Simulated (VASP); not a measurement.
# TePd (P6_3/mmc) in VASP: single point with PBEsol

Aim: the single point of TePd with PBEsol.

Program: VASP 6.6.1. These are calculated values, not measurements. Logs are shortened: lines on timing, memory, paths and dates and some standing lists are left out, and cuts for length are marked.

## Step 1: The structure

It takes space group P6_3/mmc (No. 194, hexagonal). The conventional cell has a = 4.157 Å, b = 4.157 Å, c = 5.618 Å, α = 90.00°, β = 90.00°, γ = 120.00°. Around Te (site symmetry -6m2) lie 6 Pd at 2.78 Å. Around Pd (site symmetry -3m) lie 6 Te at 2.78 Å and 2 Pd at 2.81 Å.

## Step 2: Single point, PBEsol

INCAR reads:

```
SYSTEM = TePd
  ALGO = Normal
  EDIFF = 1E-6
  ENCUT = 520
  GGA = PS
  ISIF = 2
  ISMEAR = 0
  LASPH = .TRUE.
  LCHARG = .TRUE.
  LELF = .TRUE.
  LREAL = .FALSE.
  LVHAR = .TRUE.
  LWAVE = .FALSE.
  NBANDS = 24
  NELM = 60
  PREC = Accurate
  SIGMA = 0.1
```

KPOINTS reads:

```
k-points
0
G
  12 12 8
  0 0 0
```

POSCAR reads:

```
TePd
1.0
    4.1569631837      0.0000000000      0.0000000000
   -2.0784815919      3.6000357197      0.0000000000
    0.0000000000      0.0000000000      5.6179538650
Te Pd
2 2
Direct
    0.3333333333      0.6666666667      0.2500000000
    0.6666666667      0.3333333333      0.7500000000
    0.0000000000      0.0000000000      0.0000000000
    0.0000000000      0.0000000000      0.5000000000
```

Potentials or basis: VASP PAW PBE potentials, release 64 (Te, Pd).

Launch:

```bash
> cat potpaw_PBE.64/Te/POTCAR potpaw_PBE.64/Pd/POTCAR > POTCAR
> mpirun -np 1 vasp_std > vasp.out
```

OUTCAR:

```text
SYSTEM = TePd
   EDIFF = 1E-6
   ENCUT = 520
   GGA = PS
   ISIF = 2
   ISMEAR = 0
   LASPH = .TRUE.
   LREAL = .FALSE.
   NELM = 60
   PREC = Accurate

 ion  position               nearest neighbor table
   1  0.333  0.667  0.250-   3 2.78   4 2.78   3 2.78   4 2.78   3 2.78   4 2.78
   2  0.667  0.333  0.750-   3 2.78   4 2.78   3 2.78   4 2.78   3 2.78   4 2.78
   3  0.000  0.000  0.000-   1 2.78   2 2.78   2 2.78   1 2.78   2 2.78   1 2.78   4 2.81   4 2.81

   4  0.000  0.000  0.500-   1 2.78   2 2.78   2 2.78   1 2.78   2 2.78   1 2.78   3 2.81   3 2.81

  LATTYP: Found a hexagonal cell.
 ALAT       =     4.1569631837
 C/A-ratio  =     1.3514562474

  Lattice vectors:

 A1 = (   4.1569631837,   0.0000000000,   0.0000000000)
 A2 = (  -2.0784815919,   3.6000357197,   0.0000000000)
 A3 = (   0.0000000000,   0.0000000000,   5.6179538650)

Analysis of symmetry for initial positions (statically):
=====================================================================
 Subroutine PRICEL returns:
 Original cell was already a primitive cell.

 Routine SETGRP: Setting up the symmetry group for a
 hexagonal supercell.

 Subroutine GETGRP returns: Found 24 space group operations
 (whereof 12 operations were pure point group operations)
 out of a pool of 24 trial point group operations.

The static configuration has the point symmetry D_3d.
 The point group associated with its full space group is D_6h.

Analysis of symmetry for dynamics (positions and initial velocities):
=====================================================================
 Subroutine PRICEL returns:
 Original cell was already a primitive cell.

 Routine SETGRP: Setting up the symmetry group for a
 hexagonal supercell.

 Subroutine GETGRP returns: Found 24 space group operations
 (whereof 12 operations were pure point group operations)
 out of a pool of 24 trial point group operations.

The dynamic configuration has the point symmetry D_3d.
 The point group associated with its full space group is D_6h.

 Subroutine INISYM returns: Found 24 space group operations
 (whereof 12 operations are pure point group operations),
 and found     1 'primitive' translations

----------------------------------------------------------------------------------------

                                     Primitive cell

  volume of cell :      84.0739

  direct lattice vectors                    reciprocal lattice vectors
     4.156963184  0.000000000  0.000000000     0.240560225  0.138887511  0.000000000
    -2.078481592  3.600035720  0.000000000     0.000000000  0.277775022  0.000000000
     0.000000000  0.000000000  5.617953865     0.000000000  0.000000000  0.178000750

  length of vectors
     4.156963184  4.156963184  5.617953865     0.277775022  0.277775022  0.178000750

  position of ions in fractional coordinates (direct lattice)
     0.333333333  0.666666667  0.250000000
     0.666666667  0.333333333  0.750000000
     0.000000000  0.000000000  0.000000000
     0.000000000  0.000000000  0.500000000

  ion indices of the primitive-cell ions
   primitive index   ion index
                 1           1
                 2           2
                 3           3
                 4           4

----------------------------------------------------------------------------------------

 KPOINTS: k-points

Automatic generation of k-mesh.
 Grid dimensions read from file:
 generate k-points for:   12   12    8

 Generating k-lattice:

  Cartesian coordinates                     Fractional coordinates (reciprocal lattice)
     0.020046685  0.011573959  0.000000000     0.083333333  0.000000000  0.000000000
     0.000000000  0.023147918  0.000000000     0.000000000  0.083333333  0.000000000
     0.000000000  0.000000000  0.022250094     0.000000000  0.000000000  0.125000000

  Length of vectors
     0.023147918  0.023147918  0.022250094

  Shift w.r.t. Gamma in fractional coordinates (k-lattice)
     0.000000000  0.000000000  0.000000000

 Subroutine IBZKPT returns following result:
 ===========================================

 Found     95 irreducible k-points:

 Following reciprocal coordinates:
            Coordinates               Weight
  0.000000  0.000000  0.000000      1.000000
  0.083333  0.000000  0.000000      6.000000
  0.166667  0.000000  0.000000      6.000000
  0.250000  0.000000  0.000000      6.000000
  0.333333  0.000000  0.000000      6.000000
  0.416667  0.000000  0.000000      6.000000
[... 16 lines left out ...]
  0.250000  0.000000  0.125000     12.000000
  0.333333  0.000000  0.125000     12.000000
 [... further k-points ...]
   k-points           NKPTS =     95   k-points in BZ     NKDIM =     95   number of bands    NBANDS=     24
   number of dos      NEDOS =    301   number of ions     NIONS =      4
   total plane-waves  NPLWV =  43008
   dimension x,y,z NGX =    32 NGY =   32 NGZ =   42
   dimension x,y,z NGXF=    64 NGYF=   64 NGZF=   84
   ions per type =               2   2
   NGX,Y,Z   is equivalent  to a cutoff of  12.80, 12.80, 12.43 a.u.
   NGXF,Y,Z  is equivalent  to a cutoff of  25.59, 25.59, 24.86 a.u.
 SYSTEM =  TePd
   PREC   = accura    normal or accurate (medium, high low for compatibility)
   ISTART =      0    job   : 0-new  1-cont  2-samecut
   ICHARG =      2    charge: 1-file 2-atom 10-const
   ISPIN  =      1    spin polarized calculation?
   LNONCOLLINEAR =      F non collinear calculations
   LSORBIT =      F    spin-orbit coupling
   LASPH  =      T    aspherical Exc in radial PAW
   ENCUT  =  520.0 eV  38.22 Ry    6.18 a.u.   7.73  7.73 10.45*2*pi/ulx,y,z
   NELM   =     60;   NELMIN=  2; NELMDL= -5     # of ELM steps
   EDIFF  = 0.1E-05   stopping-criterion for ELM
   LREAL  =      F    real-space projection
   EDIFFG = 0.1E-04   stopping-criterion for IOM
   NSW    =      0    number of steps for IOM
   IBRION =     -1    ionic relax: 0-MD 1-quasi-New 2-CG
   NFREE  =      0    steps in history (QN), initial steepest desc. (CG)
   ISIF   =      2    stress and relaxation
   ISYM   =      2    0-nonsym 1-usesym 2-fastsym
   POTIM  = 0.5000    time-step for ionic-motion
   TEBEG  =    0.0;   TEEND  =   0.0 temperature during run
   PSTRESS=    0.0 pullay stress
   NELECT =      32.0000    total number of electrons
   NUPDOWN=      -1.0000    fix difference up-down
   EMIN   =  10.00;   EMAX   =-10.00  energy-range for DOS
   EFERMI =   0.00;   METHOD = LEGACY
   ISMEAR =     0;   SIGMA  =   0.10  broadening in eV -4-tet -1-fermi 0-gaus
   EFERMI_NEDOS =   21; number of points for ismear=-14 and -15
   IALGO  =     38    algorithm
   IMIX   =      4    mixing-type and parameters
     AMIX     =   0.40;   BMIX     =  1.00
     AMIX_MAG =   1.60;   BMIX_MAG =  1.00
  volume/ion in A,a.u.               =      21.02       141.84
  Fermi-wavevector in a.u.,A,eV,Ry     =   1.186418  2.242005 19.151397  1.407588
  Thomas-Fermi vector in A             =   2.322591
   LORBIT       =      0    0 simple, 1 ext, 2 COOP (PROOUT), +10 PAW based schemes
   GGA     = PS    functional components
   LHFCALC =     F    Hartree Fock is set to
   AEXX    =    0.0000 exact exchange contribution
   IVDW    =     0    specifies the selected vdW correction
   LEPSILON=     F    determine dielectric tensor
   LRPA    =     F    only Hartree local field effects (RPA)
 non-spin polarized calculation
 Gauss-broadening in eV      SIGMA  =   0.10
  energy-cutoff  :      520.00
  volume of cell :       84.07
 maximum number of plane-waves:      2295
 NGX is ok and might be reduce to    32
   NGX = 15   NGY = 15   NGZ = 21

 number of electron      31.9999994 magnetization

 Free energy of the ion-electron system (eV)
  ---------------------------------------------------
  ext. energy  EPLUGINS =         0.00000000
  ---------------------------------------------------
  free energy    TOTEN  =       -20.51556568 eV

  energy without entropy =      -20.50252896  energy(sigma->0) =      -20.50904732

 E-fermi :   9.1773     XC(G=0): -11.3174

 val. band max:        9.1676079842   @ k =   0.3333   0.3333   0.1250
 cond. band min:       9.1883241557   @ k =   0.0833   0.0833   0.5000
 fundamental gap:      0.0207161715
 Fermi energy:         9.1772536903

 k-point     1 :       0.0000    0.0000    0.0000
  band No.  band energies     occupation
      1      -4.3846      2.00000
      2      -1.9222      2.00000
      3       2.5965      2.00000
      4       3.6538      2.00000
      5       3.6538      2.00000
      6       4.5983      2.00000
[... 16 lines left out ...]
     23      17.2076      0.00000
     24      17.2076      0.00000

 k-point     2 :       0.0833    0.0000    0.0000
  band No.  band energies     occupation
      1      -4.3207      2.00000
      2      -1.9480      2.00000
      3       2.6839      2.00000
      4       3.6782      2.00000
      5       3.7192      2.00000
      6       4.5772      2.00000
[... 16 lines left out ...]
     23      16.3677      0.00000
     24      16.7042      0.00000

 k-point     3 :       0.1667    0.0000    0.0000
  band No.  band energies     occupation
      1      -4.1343      2.00000
      2      -2.0210      2.00000
      3       2.9405      2.00000
      4       3.7429      2.00000
      5       3.9000      2.00000
      6       4.4590      2.00000
[... 16 lines left out ...]
     23      15.3853      0.00000
     24      15.8972      0.00000

 k-point     4 :       0.2500    0.0000    0.0000
  band No.  band energies     occupation
      1      -3.8432      2.00000
      2      -2.1323      2.00000
      3       3.3447      2.00000
      4       3.8211      2.00000
      5       3.9036      2.00000
      6       4.2670      2.00000
[... 16 lines left out ...]
     23      15.3961      0.00000
     24      16.4264      0.00000

 k-point     5 :       0.3333    0.0000    0.0000
  band No.  band energies     occupation
      1      -3.4815      2.00000
      2      -2.2774      2.00000
      3       3.2400      2.00000
      4       3.8349      2.00000
      5       3.8764      2.00000
      6       4.5485      2.00000
[... 16 lines left out ...]
     23      16.2844      0.00000
     24      17.5788      0.00000

 k-point     6 :       0.4167    0.0000    0.0000
  band No.  band energies     occupation
      1      -3.1052      2.00000
      2      -2.4641      2.00000
      3       2.6870      2.00000
      4       3.8951      2.00000
      5       4.2316      2.00000
      6       4.6818      2.00000
[... 16 lines left out ...]
     23      17.5055      0.00000
     24      18.6473      0.00000
[... 379 lines left out ...]
 k-point    21 :       0.0833    0.0000    0.1250
  band No.  band energies     occupation
      1      -4.2597      2.00000
      2      -2.1015      2.00000
      3       2.8748      2.00000
      4       3.7332      2.00000
      5       3.8064      2.00000
      6       4.6532      2.00000
[... 16 lines left out ...]
     23      15.8643      0.00000
     24      16.5331      0.00000

 k-point    22 :       0.1667    0.0000    0.1250
  band No.  band energies     occupation
      1      -4.0766      2.00000
      2      -2.1442      2.00000
      3       3.0077      2.00000
      4       3.7951      2.00000
      5       4.0657      2.00000
      6       4.5249      2.00000
[... 16 lines left out ...]
     23      15.3315      0.00000
     24      16.0142      0.00000

 k-point    23 :       0.2500    0.0000    0.1250
  band No.  band energies     occupation
      1      -3.7916      2.00000
      2      -2.2172      2.00000
      3       3.2387      2.00000
      4       3.8694      2.00000
      5       3.9839      2.00000
      6       4.4659      2.00000
[... 16 lines left out ...]
     23      15.9105      0.00000
     24      16.5058      0.00000

 k-point    24 :       0.3333    0.0000    0.1250
  band No.  band energies     occupation
      1      -3.4394      2.00000
      2      -2.3256      2.00000
      3       3.1886      2.00000
      4       3.6786      2.00000
      5       3.9211      2.00000
      6       4.7334      2.00000
[... 16 lines left out ...]
     23      16.3064      0.00000
     24      17.6012      0.00000

 [... further k-points ...]
[... 5 lines left out ...]
  --------------------------------------------------------------------------------------
  -------------------------------------------------------------------------------------
  Total       -0.0122406     -0.0122406     -0.0219752      0.0000000     -0.0000000      0.0000000
  in kB       -0.2332663     -0.2332663     -0.4187762      0.0000000     -0.0000000      0.0000000
  external PRESSURE =      -0.2951029 kB  Pullay stress =       0.0000000 kB

 VOLUME and BASIS-vectors are now :
 -----------------------------------------------------------------------------
  energy-cutoff  :      520.00
  volume of cell :       84.07
      direct lattice vectors                 reciprocal lattice vectors
     4.156963184  0.000000000  0.000000000     0.240560225  0.138887511  0.000000000
    -2.078481592  3.600035720  0.000000000     0.000000000  0.277775022  0.000000000
     0.000000000  0.000000000  5.617953865     0.000000000  0.000000000  0.178000750

 POSITION                                       TOTAL-FORCE (eV/Angst)
 -----------------------------------------------------------------------------------
     -0.00000      2.40002      1.40449        -0.000000      0.000000      0.000000
      2.07848      1.20001      4.21347         0.000000     -0.000000      0.000000
      0.00000      0.00000      0.00000         0.000000      0.000000      0.000000
      0.00000      0.00000      2.80898         0.000000      0.000000      0.000000
 -----------------------------------------------------------------------------------
    total drift:                               -0.000000      0.000000      0.000000

  FREE ENERGIE OF THE ION-ELECTRON SYSTEM (eV)
  ---------------------------------------------------
  free  energy   TOTEN  =       -20.5155656802 eV

  energy  without entropy=      -20.5025289641  energy(sigma->0) =      -20.50904732
```

It took 2.5 min on 1 thread of AMD EPYC 7R13 (Zen 3), shared host; peak memory 0.29 GiB.

What came out:

```yaml
Free_energy: -20.5156 eV
Pressure: 0.0 GPa
Band_gap_on_the_k_mesh: none (metal or under the smearing width)
```

Caveat: the PAW data sets were made with another functional, which shifts forces and pressure a little. Spin-orbit coupling is left out, which matters for the levels of Te.
